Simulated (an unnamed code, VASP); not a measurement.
# Cross-check of SnO2 (Cassiterite) between VASP and the unnamed code

One calculation is typed for both programs; each brings its own data sets. How far apart do they land? The cell is taken from a series of runs on this material, whose earlier steps may have relaxed, scaled, displaced or heated it; both programs get it as it stands.

Program: the unnamed code. Level of theory: plane waves, with VASP 6.6.1 beside it; HSE06. Results are calculated unless marked as measured.

## Step 1: Starting point

The structure is tetragonal, space group P4_2/mnm (No. 136). Conventional cell: a = 4.809 Å, b = 4.809 Å, c = 3.234 Å, α = 90.00°, β = 90.00°, γ = 90.00°. Nearest to Sn lie 6 O at 2.08 to 2.09 Å. Nearest to O lie 3 Sn at 2.08 to 2.09 Å. Farther neighbours and most contacts between anions are not listed.

## Step 2: unnamed code: single point, HSE06

The unnamed code runs on its default PAW (the set named soft_2) files.

With cell and atoms fixed, the geometry can't cause a difference; cores, projectors, grids and the points listed under the comparison can.

The input, input.yaml:

```yaml
crystal:
  lattice:
    - [4.80907, 0.0, 0.0]
    - [0.0, 4.80907, 0.0]
    - [0.0, 0.0, 3.2342975]
  atoms:
    - { symbol: Sn, position: [0.0, 0.0, 0.0] }
    - { symbol: Sn, position: [0.5, 0.5, 0.5] }
    - { symbol: O, position: [0.3064058977, 0.3064058977, 0.0] }
    - { symbol: O, position: [0.1935941023, 0.8064058977, 0.5] }
    - { symbol: O, position: [0.6935941023, 0.6935941023, 0.0] }
    - { symbol: O, position: [0.8064058977, 0.1935941023, 0.5] }
kpoints:
  mp_grid: { grid: [4, 4, 4] }
  band_path:
    path:
      - [0.0, 0.0, 0.0]
      - [0.0, 0.5, 0.0]
      - [0.5, 0.5, 0.0]
      - [0.0, 0.0, 0.5]
      - [0.0, 0.5, 0.5]
      - [0.5, 0.5, 0.5]
    npoints: 1
hamiltonian:
  xc: hse06
scf:
  occupations: { method: fixed }
  n_extra_bands: 6
output:
  eigenvalues: true
```

Run with:

```bash
$ dft run input.yaml --threads 3 --pin off --max-ram 92160MiB --backend cuda --devices 1 --max-vram 13GiB --events-out ev --progress --plain --runs-dir out
```

Numbers of over 12 decimals in the logs are rounded to 6 here.

The program printed:

```text
scf.n_extra_bands = 6 over 26 filled bands (N_el = 52.0): the run solves 32 bands
GPUs: using 1 of 1 available (devices: 1).
Engine: dft, x86_64-unknown-linux-gnu
Pseudopotentials: kind: paw
Pseudopotential: Sn, paw, valence charge 14, recommended cutoff 420 eV (normal), Sn.paw
Pseudopotential: O, paw, valence charge 6, recommended cutoff 420 eV (normal), O.paw
Functional definition: HSE06
  parameter a = 0.25
  parameter omega = 0.11/bohr
  exchange = pbe_x - a*pbe_x_sr(omega) + a*exact_x_sr(omega)
  correlation = pbe_c
davidson cushion auto → on  (no smearing: the cushion is to keep the highest requested band from converging to the state above it; pin scf.eigensolver.cushion to override)
device memory: the entry about to start is reckoned to put 0.9 GiB on a device that reports 58.2 GiB free (of which the cap on the GPU budget leaves the run 13.0 GiB)
GPU FFT provider: cuFFT
GPU libraries: cuBLAS 13.8.2, cuFFT 12.4.0, cuSOLVER 12.3.4
Crystal: 6 atoms, lattice volume = 74.800 Å³
Basis set: ecut = 420 eV, 1463 PW (Γ)
Bands: 32, of which v1, the nominal top of the filled ones, is band 26 counted from 1 (25 counted from 0)
Symmetry: 16 space group operations
Space group: P42/mnm (ITA 136), of the structure as read, at distance tolerance 4.2e-5 Å
k-points: 18 of 64
Non-local potential: Sn, projectors of the file, l = 0: 2, l = 1: 2, l = 2: 2, l = 3: 2
Non-local potential: O, projectors of the file, l = 0: 2, l = 1: 2, l = 2: 1
PAW form: soft (Blöchl's): semilocal exchange-correlation on the pseudo side does not see the compensation charge
PAW frozen core: Sn, regenerated for the run's functional, and the local potential with it (the file was generated under x = pbe(κ = 0.804, μ = 0.219515), c = pbe(β = 0.066725))
PAW frozen core: O, regenerated for the run's functional, and the local potential with it (the file was generated under x = pbe(κ = 0.804, μ = 0.219515), c = pbe(β = 0.066725))
PAW one-centre angular grid: Sn, 590 points (default); XC on 64 Gauss nodes
PAW one-centre angular grid: O, 110 points (default); XC on 96 Gauss nodes
Initial density: superposition of atomic densities (neutral atoms: chi_scale 0, normalization atom), corrected by the library's trained network
Initial wavefunctions: pseudopotential atomic-orbital guess
GPU buffer pool allocated for 31104 grid points (all kernels)
GPU transforms: local potential and band sums: pruned to the plane-wave sphere, on 36×36×24
Functional: x = pbe(κ = 0.804, μ = 0.219515), c = pbe(β = 0.066725), warm-up for x = pbe(κ = 0.804, μ = 0.219515) + 0.25 (exact − pbe) at short range (hse, ω = 0.207870 Å⁻¹), c = pbe(β = 0.066725); HSE06 as pw.x's `hse` composes it (authors' and Libxc's form: `xc: wpbeh`)
SCF iter   1: F=—  HF=-14317.961198 eV  |F-HF|=—  |Δ(HF+E_count)|=         —  Δρ=1.26e-3  dr2=4.91e-4  ethr=1.77e-3  ⟨swp⟩=7.7  Hψ=2689  notcnv=0
preconditioner: auto → none  [insulator: Δε(μ)=0.759 eV  Ē_g=19.350 eV  n_scr=18 (ndim 8)  ℏωp=31.0 eV  f_vac=0.034]
SCF iter   2: F=—  HF=-14317.965625 eV  |F-HF|=—  |Δ(HF+E_count)|=   4.43e-3  Δρ=5.26e-4  dr2=5.97e-5  ethr=9.45e-7  ⟨swp⟩=7.4  Hψ=2907  notcnv=0  defer=12
iter 3 solved again at ethr=1.04e-8 eV; its pass at ethr=1.15e-7 eV (dr2=5.42e-6 eV) is discarded
SCF iter   3: F=-14317.965901 eV  HF=-14317.965878 eV  |F-HF|=2.30e-5  |Δ(HF+E_count)|=   2.53e-4  Δρ=1.63e-4  dr2=5.30e-6  ethr=1.04e-8  ⟨swp⟩=2.6  Hψ=2931  notcnv=0
SCF 1 stopped early in 3 iterations: F = -14317.965901 eV  dr2 = 5.30e-6
  greatest PAW one-centre occupation: 0.996 electrons in one spin orbital (limit 2), on the Sn atom at site 1 (counted from 0), in its partial waves of l = 2
device memory: the entry about to start is reckoned to put 1.4 GiB (of the 1.4 GiB reckoned in all, the device holds 0.1 GiB already) on a device that reports 50.4 GiB free (of which the cap on the GPU budget leaves the run 12.9 GiB)
GPU FFT provider: cuFFT
GPU libraries: cuBLAS 13.8.2, cuFFT 12.4.0, cuSOLVER 12.3.4
Initial density: handed on by an earlier stage of this run
Initial wavefunctions: those handed on with the density
GPU buffer pool allocated for 31104 grid points (all kernels)
GPU transforms: local potential and band sums: pruned to the plane-wave sphere, on 36×36×24
Functional: x = pbe(κ = 0.804, μ = 0.219515) + 0.25 (exact − pbe) at short range (hse, ω = 0.207870 Å⁻¹), c = pbe(β = 0.066725); HSE06 as pw.x's `hse` composes it (authors' and Libxc's form: `xc: wpbeh`)
Exchange kernel: α = 0.2500, screened, ω = 0.2079 Å⁻¹, Wigner–Seitz truncation, v(0) = 1029.3159 eV·Å³, q-mesh 4×4×4, nearest image of the exchange supercell L = 12.94 Å, pair-density grid 30×30×20, without the augmentation charges, whose exchange is taken in its separable form by FFT convolution over the k-point mesh (sized by the pseudopotential files, 36×36×24 at the most), smooth part of the exact exchange by density-matrix convolution in up to 2.39 GiB of GPU memory as planned if the GPU has room (build and FFT work areas not counted)
Frozen-core exchange: fock
SCF iter   1: F=—  HF=-14325.461654 eV  |F-HF|=—  |Δ(HF+E_count)|=         —  Δρ=1.04e-2  dr2=5.59e-2  ethr=1.02e-7  ⟨swp⟩=10.2  Hψ=3785  notcnv=0
preconditioner: auto → none  [insulator: Δε(μ)=2.471 eV  Ē_g=22.023 eV  n_scr=18 (ndim 8)  ℏωp=31.0 eV  f_vac=0.034]
SCF iter   2: F=—  HF=-14325.446906 eV  |F-HF|=—  |Δ(HF+E_count)|=   1.47e-2  Δρ=5.77e-3  dr2=1.13e-2  ethr=1.02e-7  ⟨swp⟩=6.3  Hψ=2752  notcnv=0  defer=1
SCF iter   3: F=—  HF=-14325.469677 eV  |F-HF|=—  |Δ(HF+E_count)|=   2.28e-2  Δρ=2.88e-3  dr2=5.73e-3  ethr=1.02e-7  ⟨swp⟩=5.6  Hψ=2576  notcnv=0  defer=1
SCF iter   4: F=—  HF=-14325.467978 eV  |F-HF|=—  |Δ(HF+E_count)|=   1.70e-3  Δρ=1.71e-4  dr2=9.13e-5  ethr=1.02e-7  ⟨swp⟩=4.9  Hψ=2283  notcnv=0
SCF iter   5: F=—  HF=-14325.468404 eV  |F-HF|=—  |Δ(HF+E_count)|=   4.26e-4  Δρ=3.47e-4  dr2=8.20e-5  ethr=2.96e-8  ⟨swp⟩=4.5  Hψ=2077  notcnv=0
SCF iter   6: F=-14325.468379 eV  HF=-14325.468380 eV  |F-HF|=1.02e-6  |Δ(HF+E_count)|=   2.43e-5  Δρ=5.61e-5  dr2=5.71e-6  ethr=2.96e-8  ⟨swp⟩=4.0  Hψ=1846  notcnv=0
SCF 2 stopped early in 6 iterations: F = -14325.468379 eV  dr2 = 5.71e-6
hybrid outer 1: dexx = +2.666e-2 eV, tail = 1.25e-4 eV
GPU FFT provider: cuFFT
GPU libraries: cuBLAS 13.8.2, cuFFT 12.4.0, cuSOLVER 12.3.4
GPU buffer pool allocated for 31104 grid points (all kernels)
GPU transforms: local potential and band sums: pruned to the plane-wave sphere, on 36×36×24
Exchange kernel: α = 0.2500, screened, ω = 0.2079 Å⁻¹, Wigner–Seitz truncation, v(0) = 1029.3159 eV·Å³, q-mesh 4×4×4, nearest image of the exchange supercell L = 12.94 Å, pair-density grid 30×30×20, without the augmentation charges, whose exchange is taken in its separable form by FFT convolution over the k-point mesh (sized by the pseudopotential files, 36×36×24 at the most), smooth part of the exact exchange by density-matrix convolution in up to 2.39 GiB of GPU memory as planned if the GPU has room (build and FFT work areas not counted)
Frozen-core exchange: fock
SCF iter   1: F=—  HF=-14325.467666 eV  |F-HF|=—  |Δ(HF+E_count)|=         —  Δρ=2.51e-5  dr2=3.35e-7  ethr=1.20e-6  ⟨swp⟩=3.8  Hψ=1387  notcnv=0
preconditioner: auto → none  [insulator: Δε(μ)=2.469 eV  Ē_g=22.060 eV  n_scr=18 (ndim 8)  ℏωp=31.0 eV  f_vac=0.039]
SCF iter   2: F=—  HF=-14325.467670 eV  |F-HF|=—  |Δ(HF+E_count)|=   3.73e-6  Δρ=2.97e-5  dr2=2.89e-7  ethr=3.20e-10  ⟨swp⟩=7.0  Hψ=2681  notcnv=0  defer=7
iter 3 solved again at ethr=3.02e-11 eV; its pass at ethr=3.20e-10 eV (dr2=1.57e-8 eV) is discarded
SCF iter   3: F=-14325.467670 eV  HF=-14325.467670 eV  |F-HF|=2.23e-9  |Δ(HF+E_count)|=   6.09e-8  Δρ=8.39e-6  dr2=3.21e-8  ethr=3.02e-11  ⟨swp⟩=2.6  Hψ=3010  notcnv=0  defer=1
SCF 3 converged in 3 iterations: F = -14325.467670 eV  dr2 = 3.21e-8
hybrid outer 2: dexx = +1.231e-6 eV, tail = 1.03e-7 eV, Δε = 4.49e-3 eV (about 2.02e-4 eV left of the loop's levels)
the search or the solves at the SCF's close seem to have found levels that the self-consistency loop had missed (the run counts 2). By its estimate they hold under 1e-12 electrons; where the run keeps them, the occupations were computed again with them
device memory: the entry about to start is reckoned to put 0.5 GiB on a device that reports 49.4 GiB free (of which the cap on the GPU budget leaves the run 13.0 GiB)
NSCF: frozen V_eff on 6 k-points
hybrid SCF converged: 2 outer / 9 inner (+3 warm-up), last move |dexx| = 1.23e-6 eV, tail = 1.03e-7 eV
Stability not checked: this state was not tested for a lower state beside it, because the functional holds exact exchange (a hybrid, or Hartree-Fock), whose exchange loop this test does not read (fock_operator; see scf.lower_state_search)
Free energy (F): -14325.467669 eV
Frozen-core exchange: fock
Harris-Foulkes:  -14325.467669 eV  (|F-HF|=2.23e-9)
Internal energy: -14325.467669 eV  (E = F + TS)
E sigma→0 (E₀):  -14325.467669 eV
Fermi energy:    7.537893 eV
--- Per-component energies (eV) ---
  E_band       = -252.793879
  E_kinetic    = 1081.027586
  E_local      = -2940.756840  (includes V_loc(G=0)·N_el)
  E_nonlocal   = 127.973188
  E_hartree    = 1520.743475
  E_xc         = -831.268165
  E_vxc        = -446.649811  (∫ρ·V_xc dr)
  E_exx        = -151.662370  (= α·E_x^exact, valence–valence)
  E_paw        = -9009.860521  (= ΣΔE_a)
  E_vpaw       = -812.558861  (= ΣTr[D̂ρ^β])
  E_aug_tail   = 0.009810  (compensation charges beyond the density's cutoff)
  E_ewald      = -4122.084939
  E_core_change = 0.411106  (= ΣΔE_core)
  E_smearing   = -0.000000  (= −TS)
  E_closure    = -0.000000  (closes the sum)
  Σ components = -14325.467669   (vs F -14325.467669, Δ=-1.82e-12)
--- Band table (eV; the first three rows and the last of 18) ---
  k-point 0: bands = [... 22 lower, 6.5016, 6.8665, 6.8665, 7.5379, 10.0069, 15.3276, 15.5001, 15.5001, ... 2 higher]
  k-point 1: bands = [... 22 lower, 5.1942, 6.7675, 6.7675, 7.0425, 12.6993, 16.1640, 17.6718, 17.6718, ... 2 higher]
  k-point 2: bands = [... 22 lower, 5.8870, 5.8870, 6.2571, 6.2571, 15.3353, 15.3353, 19.0361, 19.0361, ... 2 higher]
  k-point 17: bands = [... 22 lower, 6.6272, 6.6272, 6.6835, 6.6835, 13.9095, 13.9095, 18.1593, 18.1593, ... 2 higher]
```

The job ended after 26 s (1 × NVIDIA H100 80GB HBM3 (shared by up to 6 runs) with 3 threads of AMD EPYC 7R13 (Zen 3), shared host; peak memory 1.3 GiB).

In the SCF lines HF is the Harris–Foulkes energy and dr2 the Hartree energy of the density residual, in eV; the loop may stop once dr2 is under the threshold and the program's other checks hold. Hψ counts applications of the Hamiltonian.

(Continued in part 2 of 2.)

[Lines on the potential files, build, host, timing and source positions are cut from VASP's logs without a mark.]

[Logs are printed without paths, hosts, clocks, repeated set-up lines and the standing remarks that a program may print on its own settings, such as how far it seeks lower states.]

[Hosts, paths, dates, database ids (printed as entryN), source tags and the programs' standing remarks are cut or masked in the printed files.]

[VASP runs that did not converge can be left out without a line of their own.]
